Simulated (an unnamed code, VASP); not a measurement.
# Cross-check of WCl6 (R-3) between VASP and the unnamed code

One calculation is typed for both programs; each brings its own data sets. How far apart do they land? The two relaxations start from unlike cells of this crystal (the structure described is the unnamed code's start), so only their ends are compared.

Program: the unnamed code. Level of theory: plane waves, with VASP 6.6.1 beside it; PBE. Results are calculated unless marked as measured.

## (1) Set-up

It takes space group R-3 (No. 148, trigonal). Conventional cell: a = 6.236 Å, b = 6.236 Å, c = 17.011 Å, α = 90.00°, β = 90.00°, γ = 120.00°. Nearest to W lie 6 Cl at 2.29 Å. Nearest to Cl lie 1 W at 2.29 Å. Farther neighbours and most contacts between anions are not listed.

## (2) the unnamed code: relaxation of cell and atoms, PBE

The unnamed code runs on its default PAW (the set named soft_2) files.

The relaxed volume is the usual yardstick between codes: in a stiff, nearly cubic crystal its relative difference is about their pressure difference at one cell divided by the bulk modulus.

Contents of input.yaml:

```yaml
crystal:
  lattice:
    - [3.1177769, 1.8000494, 5.670323]
    - [-3.1177769, 1.8000494, 5.670323]
    - [0.0, -3.6000987, 5.670323]
  atoms:
    - { symbol: W, position: [1.0, 0.0, 0.0] }
    - { symbol: Cl, position: [0.77519365, 0.37630156, 0.0819005] }
    - { symbol: Cl, position: [0.22480635, 0.62369844, 0.9180995] }
    - { symbol: Cl, position: [0.37630156, 0.0819005, 0.77519365] }
    - { symbol: Cl, position: [0.0819005, 0.77519365, 0.37630156] }
    - { symbol: Cl, position: [0.62369844, 0.9180995, 0.22480635] }
    - { symbol: Cl, position: [0.9180995, 0.22480635, 0.62369844] }
basis:
  ecutwfc: 420
  xc_grid: 2
hamiltonian:
  xc: pbe
kpoints:
  mp_grid: { grid: [5, 5, 5] }
scf:
  occupations: { method: fermi_dirac, width: 0.01 }
  max_iter: 150
output:
  forces: true
  stress: true
relax:
  f_tol: 0.01
  max_steps: 60
  cell: {}
checkpoint:
  write: "../pbe.run"
  compress: false
  write_wavefunctions: false
  write_every: 100000
```

Launch:

```bash
$ dft run input.yaml --threads 1 --pin off --max-ram 2355MiB --backend cpu --events-out ev --progress --plain --runs-dir out
```

Numbers of over 12 decimals in the logs are rounded to 6 here.

Output:

```text
Engine: dft, x86_64-unknown-linux-gnu
Pseudopotentials: kind: paw
Pseudopotential: W, paw, valence charge 14, recommended cutoff 420 eV (normal), W.paw
Pseudopotential: Cl, paw, valence charge 7, recommended cutoff 420 eV (normal), Cl.paw
Functional definition: PBE
  parameter kappa = 0.804
  parameter beta = 0.066725
  exchange = pbe_x(kappa = kappa, mu = beta*pi^2/3)
  correlation = pbe_c(beta = beta)
Crystal: 7 atoms, lattice volume = 190.936 Å³
Basis set: ecut = 420 eV, 3769 PW (Γ), exchange–correlation on 90×90×90 points (8 copies of the dense FFT grid, shifted against one another)
Bands: 35, of which v1, the nominal top of the filled ones, is band 28 counted from 1 (27 counted from 0)
Symmetry: 6 space group operations
Space group: R-3 (ITA 148), of the structure as read, at distance tolerance 5.8e-5 Å
k-points: 23 of 125
Non-local potential: W, projectors of the file, l = 0: 3, l = 1: 2, l = 2: 2, l = 3: 1
Non-local potential: Cl, projectors of the file, l = 0: 2, l = 1: 2, l = 2: 2
PAW form: soft (Blöchl's): semilocal exchange-correlation on the pseudo side does not see the compensation charge
PAW one-centre angular grid: W, 590 points (default); XC on 64 Gauss nodes
PAW one-centre angular grid: Cl, 110 points (default); XC on 64 Gauss nodes
Initial density: superposition of atomic densities (neutral atoms: chi_scale 0, normalization atom), corrected by the library's trained network
Initial wavefunctions: pseudopotential atomic-orbital guess
Functional: x = pbe(κ = 0.804, μ = 0.219515), c = pbe(β = 0.066725)
SCF iter   1: F=—  HF=-16867.841891 eV  |F-HF|=—  |Δ(HF+E_count)|=         —  Δρ=6.76e-4  dr2=8.22e-4  ethr=1.77e-3  ⟨swp⟩=8.3  Hψ=3731  notcnv=0
preconditioner: auto → Resta (q_TF=auto, 2.224 Å⁻¹)  ε∞=4.7  [insulator: Δε(μ)=1.721 eV  Ē_g=9.743 eV  σ=0.010 eV  W_gap=1.00  n_scr=34 (ndim 8)  ℏωp=18.6 eV  f_vac=0.077  D(μ)=0.00/eV (n_scr^D=0)  ε∞_Penn≈4.7]
SCF iter   2: F=—  HF=-16867.842497 eV  |F-HF|=—  |Δ(HF+E_count)|=   6.06e-4  Δρ=4.54e-4  dr2=6.16e-4  ethr=1.47e-6  ⟨swp⟩=3.2  Hψ=2051  notcnv=0  defer=46
SCF iter   3: F=—  HF=-16867.842523 eV  |F-HF|=—  |Δ(HF+E_count)|=   2.56e-5  Δρ=2.44e-4  dr2=5.84e-5  ethr=1.10e-6  ⟨swp⟩=1.5  Hψ=813  notcnv=0  defer=46
SCF iter   4: F=—  HF=-16867.842770 eV  |F-HF|=—  |Δ(HF+E_count)|=   2.48e-4  Δρ=7.51e-5  dr2=1.67e-5  ethr=1.04e-7  ⟨swp⟩=2.0  Hψ=1311  notcnv=0  defer=46
SCF iter   5: F=—  HF=-16867.842790 eV  |F-HF|=—  |Δ(HF+E_count)|=   1.96e-5  Δρ=3.31e-5  dr2=4.67e-6  ethr=2.99e-8  ⟨swp⟩=2.5  Hψ=1237  notcnv=0  defer=46
SCF iter   6: F=-16867.842792 eV  HF=-16867.842792 eV  |F-HF|=4.56e-8  |Δ(HF+E_count)|=   2.10e-6  Δρ=4.94e-6  dr2=8.34e-8  ethr=1.79e-10  ⟨swp⟩=4.0  Hψ=3614  notcnv=0
SCF 1 converged in 6 iterations: F = -16867.842792 eV  dr2 = 8.34e-8
  greatest PAW one-centre occupation: 1.000 electrons in one spin orbital (limit 2), on the W atom at site 0 (counted from 0), in its partial waves of l = 0
relax step   1: F+E_penalty+E_count = -16867.84279218 eV  Δ(F+E_penalty+E_count) = +0.000e0 eV  max|allowed force component| = 1.212e-1 eV/Å  Δτ_max = 0.0000 Å  P = +1.608 GPa  Ω = 190.936 Å³  (6 SCF iters, dr2 threshold 1.00e-7 eV, accepted)
[...]
relax step   4: F+E_penalty+E_count = -16867.95543524 eV  Δ(F+E_penalty+E_count) = -1.223e-2 eV  max|allowed force component| = 3.141e-2 eV/Å  Δτ_max = 0.0331 Å  P = +0.182 GPa  Ω = 234.374 Å³  energy of the carried Pulay correction = -2.455e-3 eV  (6 SCF iters, dr2 threshold 7.00e-7 eV, accepted)
[...]
relax step   5: F+E_penalty+E_count = -16867.95665056 eV  Δ(F+E_penalty+E_count) = -1.215e-3 eV  max|allowed force component| = 3.671e-2 eV/Å  Δτ_max = 0.0469 Å  P = -0.122 GPa  Ω = 238.891 Å³  energy of the carried Pulay correction = -2.682e-3 eV  (7 SCF iters, dr2 threshold 1.06e-7 eV, accepted)
[...]
relax step   6: F+E_penalty+E_count = -16867.95698501 eV  Δ(F+E_penalty+E_count) = -3.345e-4 eV  max|allowed force component| = 1.025e-3 eV/Å  Δτ_max = 0.0066 Å  P = +0.009 GPa  Ω = 239.948 Å³  energy of the carried Pulay correction = -2.735e-3 eV  (5 SCF iters, dr2 threshold 8.42e-8 eV, accepted)
[...]
relax step   7: F+E_penalty+E_count = -16867.96307183 eV  Δ(F+E_penalty+E_count) = -6.087e-3 eV  max|allowed force component| = 2.605e-4 eV/Å  Δτ_max = 0.0000 Å  P = +0.041 GPa  Ω = 239.948 Å³  stress off target by 4.61e-2 GPa  SCF on the basis re-selected at this cell (its energy is not comparable with the rows above)  (6 SCF iters)
basis re-selected at this cell: Δ(F+E_penalty+E_count) = -6.087e-3 eV, ΔP = +0.031 GPa vs the last step (what re-selecting the basis moved, of the pressure what is left beyond the Pulay correction that the steps carried, after the strain that the cell walked since its last selection, with what the two solves' SCF thresholds leave and, on support functions, any second-order correction that the steps lacked; it is no measure of the basis error at this ecutwfc). The dense FFT grid was sized anew with the basis: this SCF ran on 50×50×50 points, the steps before it on 45×45×45, so part of this shift can come from that change (see relax.cell in the input reference). [rest of the remark cut]
SCF converged after 6 iterations
Free energy (F): -16867.963072 eV
Harris-Foulkes:  -16867.963072 eV  (|F-HF|=3.64e-11)
Internal energy: -16867.963072 eV  (E = F + TS)
E sigma→0 (E₀):  -16867.963072 eV
Fermi energy:    0.580195 eV
--- Per-component energies (eV) ---
  E_band       = -625.614338
  E_kinetic    = 1405.344421
  E_local      = -4420.228632  (includes V_loc(G=0)·N_el)
  E_nonlocal   = 168.961229
  E_hartree    = 1643.054506
  E_xc         = -903.658493
  E_vxc        = -962.544915  (∫ρ·V_xc dr)
  E_paw        = -12515.825386  (= ΣΔE_a)
  E_vpaw       = -103.255832  (= ΣTr[D̂ρ^β])
  E_aug_tail   = 0.000486  (compensation charges beyond the density's cutoff)
  E_ewald      = -2245.611204
  E_smearing   = -0.000000  (= −TS)
  E_closure    = -0.000000  (closes the sum)
  Σ components = -16867.963072   (vs F -16867.963072, Δ=0.00e0)
--- Forces (eV/Å), atoms counted from 1 ---
  atom   1  W      0.00000000     0.00000000    -0.00000000
  atom   2  Cl     0.00002468    -0.00021743     0.00026047
  atom   3  Cl    -0.00002468     0.00021743    -0.00026047
  atom   4  Cl    -0.00020064     0.00008734     0.00026047
  atom   5  Cl     0.00017596     0.00013009     0.00026047
  atom   6  Cl     0.00020064    -0.00008734    -0.00026047
  atom   7  Cl    -0.00017596    -0.00013009    -0.00026047
  max |Σ_I F_I| component: 9.22e-18 eV/Å
--- Stress (GPa, compression-positive) ---
        0.046093       0.000000      -0.000000
       -0.000000       0.046093      -0.000000
       -0.000000      -0.000000       0.029922
  P = ⅓ Tr σ = 0.0407 GPa (0.407 kbar)
--- Relaxed structure (6 steps of the walk, 6 accepted, 1 SCFs on fresh bases) ---
  F+E_penalty+E_count = -16867.96307183 eV   max|allowed force component| = 2.605e-4 eV/Å   (the final SCF, on the basis selected at the relaxed cell)
  cell:  # Å, volume = 239.9477 Å³
    - [3.384075, 1.953797, 6.048476]
    - [-3.384075, 1.953797, 6.048476]
    - [-4.9576565234566495e-18, -3.907593, 6.048476]
  atoms:
    - { symbol: W, position: [1.0, -5.551115123125783e-17, -5.551115123125783e-17] }
    - { symbol: Cl, position: [0.788174, 0.343907, 0.088032] }
    - { symbol: Cl, position: [0.211826, 0.656093, 0.911968] }
    - { symbol: Cl, position: [0.343907, 0.088032, 0.788174] }
    - { symbol: Cl, position: [0.088032, 0.788174, 0.343907] }
    - { symbol: Cl, position: [0.656093, 0.911968, 0.211826] }
    - { symbol: Cl, position: [0.911968, 0.211826, 0.656093] }
```

Run time: 35 s. Hardware: 1 thread of Intel Xeon Platinum 8488C (Sapphire Rapids), shared host; peak memory 0.6 GiB.

## (3) VASP: relaxation of cell and atoms, PBE

Its own start cell and the same functional, mesh and smearing now go to VASP, with its own data sets.

Lines of VASP's logs that name or quote its potential files are left out.

Contents of INCAR:

```
SYSTEM = WCl6
PREC = Accurate
ENCUT = 600
EDIFF = 1E-07
NELM = 120
ISMEAR = -1
SIGMA = 0.01
LREAL = .FALSE.
ALGO = Normal
GGA = PE
NBANDS = 31
LASPH = .TRUE.
LORBIT = 11
LWAVE = .FALSE.
LCHARG = .FALSE.
ISIF = 3
IBRION = 2
NSW = 80
EDIFFG = -0.005
GGA_COMPAT = .FALSE.
NELMIN = 4
EFERMI = MIDGAP
KPAR = 2
```

Contents of POSCAR:

```
WCl6
1.0
    3.3564299965      1.9378352468      6.0456102666
   -3.3564299409      1.9378353430      6.0456102666
   -0.0000000556     -3.8756717327      6.0456102873
W Cl
1 6
Direct
    0.0000000000      0.0000000000      0.0000000000
    0.7901978432      0.3504422645      0.0792775250
    0.2098022494      0.6495578281      0.9207222898
    0.3504424118      0.0792775883      0.7901976325
    0.0792776522      0.7901977337      0.3504422468
    0.6495576808      0.9207225043      0.2098021823
    0.9207224404      0.2098023589      0.6495575680
```

Contents of KPOINTS:

```
Automatic mesh
0
Gamma
5 5 5
0 0 0
```

Potentials, in the order of the species: W and Cl (PBE family, release 64).

Launch:

```bash
$ mpirun -np 2 vasp_std
```

Output:

```text
[banner, memory and clock lines left out]
running    2 mpi-ranks, on    1 nodes
 distrk:  each k-point on    1 cores,    2 groups
 distr:  one band on    1 cores,    1 groups

 POSCAR found type information on POSCAR W Cl
 POSCAR found :  2 types and       7 ions
 LDA part: xc-table for (Slater+PW92), standard interpolation
 POSCAR, INCAR and KPOINTS ok, starting setup
 FFT: planning ... GRIDC
 FFT: planning ... GRID_SOFT
 FFT: planning ... GRID
 WAVECAR not read
 entering main loop
       N       E                     dE             d eps       ncg     rms          rms(c)
DAV:   1     0.380478825283E+03    0.38048E+03   -0.21481E+04  1426   0.144E+03
DAV:   2     0.386517519905E+01   -0.37661E+03   -0.36397E+03  2094   0.270E+02
DAV:   3    -0.347563310059E+02   -0.38622E+02   -0.38369E+02  1748   0.963E+01
DAV:   4    -0.354545718527E+02   -0.69824E+00   -0.69734E+00  1734   0.154E+01
DAV:   5    -0.354729688992E+02   -0.18397E-01   -0.18393E-01  1727   0.252E+00    0.285E+01
DAV:   6    -0.306266781645E+02    0.48463E+01   -0.98974E+00  1825   0.180E+01    0.122E+01
DAV:   7    -0.301811859027E+02    0.44549E+00   -0.23011E+00  1714   0.101E+01    0.859E+00
DAV:   8    -0.300190927332E+02    0.16209E+00   -0.35139E-01  1833   0.380E+00    0.105E+00
DAV:   9    -0.300098072845E+02    0.92854E-02   -0.50688E-02  1636   0.146E+00    0.876E-01
DAV:  10    -0.300100934095E+02   -0.28612E-03   -0.39713E-03  1734   0.484E-01    0.564E-01
DAV:  11    -0.300086144185E+02    0.14790E-02   -0.28768E-03  2090   0.329E-01    0.113E-01
DAV:  12    -0.300086460759E+02   -0.31657E-04   -0.22224E-04  1713   0.847E-02    0.662E-02
DAV:  13    -0.300086367347E+02    0.93412E-05   -0.24148E-05  2015   0.329E-02    0.160E-02
DAV:  14    -0.300086363422E+02    0.39257E-06   -0.29075E-06  1751   0.104E-02    0.180E-02
DAV:  15    -0.300086361147E+02    0.22747E-06   -0.36514E-06  1829   0.115E-02    0.898E-03
DAV:  16    -0.300086354469E+02    0.66777E-06   -0.45877E-07  1557   0.527E-03    0.305E-03
DAV:  17    -0.300086354671E+02   -0.20133E-07   -0.11515E-07  1338   0.170E-03
   1 F= -.30008635E+02 E0= -.30008635E+02  d E =-.300086E+02
[... from here on, the cycles between the ionic steps are left out ...]
   2 F= -.30008659E+02 E0= -.30008659E+02  d E =-.235588E-04
   3 F= -.30008666E+02 E0= -.30008666E+02  d E =-.301964E-04
   8 F= -.30009217E+02 E0= -.30009217E+02  d E =-.550926E-03
   9 F= -.30009466E+02 E0= -.30009466E+02  d E =-.800267E-03
  10 F= -.30009493E+02 E0= -.30009493E+02  d E =-.270288E-04
  11 F= -.30009559E+02 E0= -.30009559E+02  d E =-.925857E-04
  12 F= -.30009620E+02 E0= -.30009620E+02  d E =-.154407E-03
  13 F= -.30009643E+02 E0= -.30009643E+02  d E =-.230775E-04
  14 F= -.30009698E+02 E0= -.30009698E+02  d E =-.773616E-04
  15 F= -.30009737E+02 E0= -.30009737E+02  d E =-.117070E-03
  16 F= -.30009737E+02 E0= -.30009737E+02  d E =-.116992E-03
 curvature:  -1.63 expect dE=-0.216E-04 dE for cont linesearch -0.717E-07
 ZBRENT: interpolating
 opt :   1.4838  next Energy=   -30.009737 (dE=-0.117E-03)
 bond charge predicted
       N       E                     dE             d eps       ncg     rms          rms(c)
DAV:   1    -0.300097382034E+02   -0.92644E-06   -0.11767E-04  1440   0.516E-02    0.735E-03
DAV:   2    -0.300097371883E+02    0.10151E-05   -0.56371E-06  1615   0.132E-02    0.330E-03
DAV:   3    -0.300097369446E+02    0.24369E-06   -0.33378E-07  1491   0.324E-03    0.266E-03
DAV:   4    -0.300097370003E+02   -0.55701E-07   -0.15403E-07   888   0.217E-03
  17 F= -.30009737E+02 E0= -.30009737E+02  d E =-.116663E-03
 curvature:  -2.90 expect dE=-0.334E-04 dE for cont linesearch -0.714E-07
 trial: gam= 0.10176 g(F)=  0.628E-05 g(S)=  0.522E-05 ort = 0.276E-05 (trialstep = 0.428E+00)
 search vector abs. value=  0.153E-04
 reached required accuracy - stopping structural energy minimisation
```

Parts of OUTCAR (step 3):

```text
ion  position               nearest neighbor table
   1  0.000  0.000  0.000-   2 2.30   3 2.30   6 2.30   5 2.30   4 2.30   7 2.30
   2  0.790  0.350  0.079-   1 2.30
   3  0.210  0.650  0.921-   1 2.30
   4  0.350  0.079  0.790-   1 2.30
   5  0.079  0.790  0.350-   1 2.30
   6  0.650  0.921  0.210-   1 2.30
   7  0.921  0.210  0.650-   1 2.30

  LATTYP: Found a trigonal (rhomboedric) cell.
 ALAT       =     7.1812416239
 COS(alpha) =     0.5630959234

 Subroutine GETGRP returns: Found  6 space group operations
 (whereof  6 operations were pure point group operations)

The static configuration has the point symmetry S_6 .

 Found     23 irreducible k-points:

   k-points           NKPTS =     23   k-points in BZ     NKDIM =     23   number of bands    NBANDS=     31

   dimension x,y,z NGX =    60 NGY =   60 NGZ =   60
   dimension x,y,z NGXF=   120 NGYF=  120 NGZF=  120

   ENCUT  =  600.0 eV  44.10 Ry    6.64 a.u.  14.34 14.34 14.34*2*pi/ulx,y,z

   NELECT =      48.0000    total number of electrons

 k-points in reciprocal lattice and weights: Automatic mesh
   0.00000000  0.00000000  0.00000000       0.008
   0.20000000 -0.00000000  0.00000000       0.048
   0.40000000  0.00000000 -0.00000000       0.048
   0.20000000  0.20000000  0.00000000       0.048
   0.40000000  0.20000000 -0.00000000       0.048
  -0.40000000  0.00000000 -0.20000000       0.048
  -0.40000000  0.20000000  0.00000000       0.048
   0.40000000  0.00000000 -0.20000000       0.048
  -0.20000000  0.20000000  0.00000000       0.048
[...]
0.40000000  0.40000000  0.40000000       0.016
  -0.40000000  0.40000000  0.40000000       0.048

 average (electrostatic) potential at core
       1 -48.9756       2 -96.0006       3 -96.0006       4 -96.0006       5 -96.0006
       6 -96.0006       7 -96.0006

 E-fermi :  -1.2577

 k-point     1 :       0.0000    0.0000    0.0000
  band No.  band energies     occupation
    ...
     20      -2.5200      2.00000
     21      -2.4905      2.00000
     22      -2.4412      2.00000
     23      -2.2866      2.00000
     24      -2.2866      2.00000
     25      -0.3508      0.00000
     26      -0.1760      0.00000
     27      -0.1760      0.00000
     28       3.3167      0.00000
     29       3.3167      0.00000
    ...

 k-point     2 :       0.2000   -0.0000    0.0000
  band No.  band energies     occupation
    ...
     20      -2.6278      2.00000
     21      -2.5301      2.00000
     22      -2.3528      2.00000
     23      -2.2728      2.00000
     24      -2.2314      2.00000
     25      -0.2801      0.00000
     26      -0.2085      0.00000
     27      -0.1225      0.00000
     28       3.2481      0.00000
     29       3.3006      0.00000
    ...

 k-point     3 :       0.4000    0.0000   -0.0000
  band No.  band energies     occupation
    ...
     20      -2.6992      2.00000
     21      -2.5574      2.00000
     22      -2.2879      2.00000
     23      -2.2456      2.00000
     24      -2.2156      2.00000
     25      -0.2954      0.00000
     26      -0.1832      0.00000
     27      -0.0148      0.00000
     28       3.1399      0.00000
     29       3.2885      0.00000
    ...

  Total        0.0189270      0.0189270      0.0063792      0.0000000     -0.0000000      0.0000000
  in kB        0.1247721      0.1247721      0.0420533      0.0000002     -0.0000000      0.0000000
  external PRESSURE =       0.0971992 kB  Pullay stress =       0.0000000 kB

  energy-cutoff  :      600.00
  volume of cell :      243.04
      direct lattice vectors                 reciprocal lattice vectors
     3.393538396  1.959259704  6.092275487     0.147338842  0.085066117  0.054714099
    -3.393538273  1.959259917  6.092275487    -0.147338837  0.085066127  0.054714099
    -0.000000123 -3.918520786  6.092275511    -0.000000005 -0.170132243  0.054714083

 POSITION                                       TOTAL-FORCE (eV/Angst)
 -----------------------------------------------------------------------------------
     -0.00000     -0.00000      0.00000         0.000000     -0.000000      0.000000
      1.51348      1.91743      7.42204        -0.003215     -0.002149      0.002597
     -1.51348     -1.91743     10.85479         0.003215      0.002149     -0.002597
      0.90380     -2.26943      7.42204        -0.000253      0.003859      0.002597
     -2.41728      0.35200      7.42204         0.003468     -0.001710      0.002597
     -0.90380      2.26943     10.85479         0.000253     -0.003859     -0.002597
      2.41728     -0.35200     10.85479        -0.003468      0.001710     -0.002597
 -----------------------------------------------------------------------------------
    total drift:                               -0.000000     -0.003317     -0.000000

  FREE ENERGIE OF THE ION-ELECTRON SYSTEM (eV)
  ---------------------------------------------------
  free  energy   TOTEN  =       -30.0097370003 eV

  energy  without entropy=      -30.0097370003  energy(sigma->0) =      -30.00973700

 reached required accuracy - stopping structural energy minimisation

 total charge
# of ion       s       p       d       tot
------------------------------------------
    1        0.629   0.829   3.729   5.187
    2        1.611   3.489   0.000   5.100
    3        1.611   3.489   0.000   5.100
    4        1.611   3.489   0.000   5.100
    5        1.611   3.489   0.000   5.100
    6        1.611   3.489   0.000   5.100
    7        1.611   3.489   0.000   5.100
--------------------------------------------------
tot         10.294  21.762   3.729  35.785

[... 3 further parts left out ...]
```

The run keeps the 6 symmetry operations of its start, so it cannot find a distortion of lower symmetry.

## (4) Comparison

Known differences besides the potentials themselves: the data sets hold 56 valence electrons in the unnamed code (on its default PAW (the set named soft_2) files) and 48 in VASP; the cutoff is 420 eV in the unnamed code and 600 eV in VASP; the unnamed code adds a Pulay correction to the stress that steers its cell, VASP none. Total energies have different zeros and are not compared.

Both answers:

| quantity | unnamed code | VASP | difference |
| --- | --- | --- | --- |
| volume (Å³) | 239.95 | 243.04 | -1.27 % |
| edge a after relaxation, in the typed setting (Å) | 7.201 | 7.244 | -0.59 % |

## (5) Outcome

| Property | Result |
| --- | --- |
| difference in volume (relaxation of cell and atoms, PBE) | -1.3 % |

What this shows: The difference in volume is -1.3 % (relaxation of cell and atoms, PBE), beyond the 1.2 % picked in this series as the mark of a large difference, as far as the stopping tolerances let one tell. The data sets hold unlike numbers of valence electrons (56 in the unnamed code and 48 in VASP), so part of the differences may come from the potentials. What causes the difference of the relaxation of cell and atoms, PBE pair stays open here. How closely two codes agree says nothing of how well the functional describes the real material.

[Lines on the potential files, build, host, timing and source positions are cut from VASP's logs without a mark.]

[Logs are printed without paths, hosts, clocks, repeated set-up lines and the standing remarks that a program may print on its own settings, such as how far it seeks lower states.]

[Hosts, paths, dates, database ids (printed as entryN), source tags and the programs' standing remarks are cut or masked in the printed files.]

[VASP runs that did not converge can be left out without a line of their own.]
